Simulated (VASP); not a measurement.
The cell holds one Mo (bcc) (100) slab, with vacuum along c, ions free to move until forces fall under 0.03 eV/Å, no reconstruction beyond this cell, dipole correction on.

Consider the following.

```
CELL_PARAMETERS angstrom
      3.13330     0.00000     0.00000
      0.00000     3.13330     0.00000
      0.00000     0.00000    24.32041
ATOMIC_POSITIONS crystal
  Mo 0.50000 0.00000 0.34553
  Mo 0.00000 0.50000 0.40168
  Mo 0.50000 0.00000 0.46923
  Mo 0.00000 0.50000 0.53077
  Mo 0.50000 0.00000 0.59832
  Mo 0.00000 0.50000 0.65447
```

These are PBEsol GGA, VASP's PBE PAW potentials (set 64) (plane waves; VASP) values and carry that method's errors. Run with 400 eV cut-off, 9×9×1 Γ-centred mesh, first-order Methfessel-Paxton smearing of 0.10 eV, potentials Mo_sv.

```yaml
surface_energy: 3.49 J/m²
work_function: 3.98 eV
band gap (on the k-mesh): none (metal, semimetal or under 0.01 eV)
```

Measured: work function 4.45 eV (computed value off by -0.47 eV), as given by Richard Tran et al., Surface Science (2019), arXiv:1902.07811.

The cell is a thin slab with vacuum, built from Mo (bcc): (100) face.
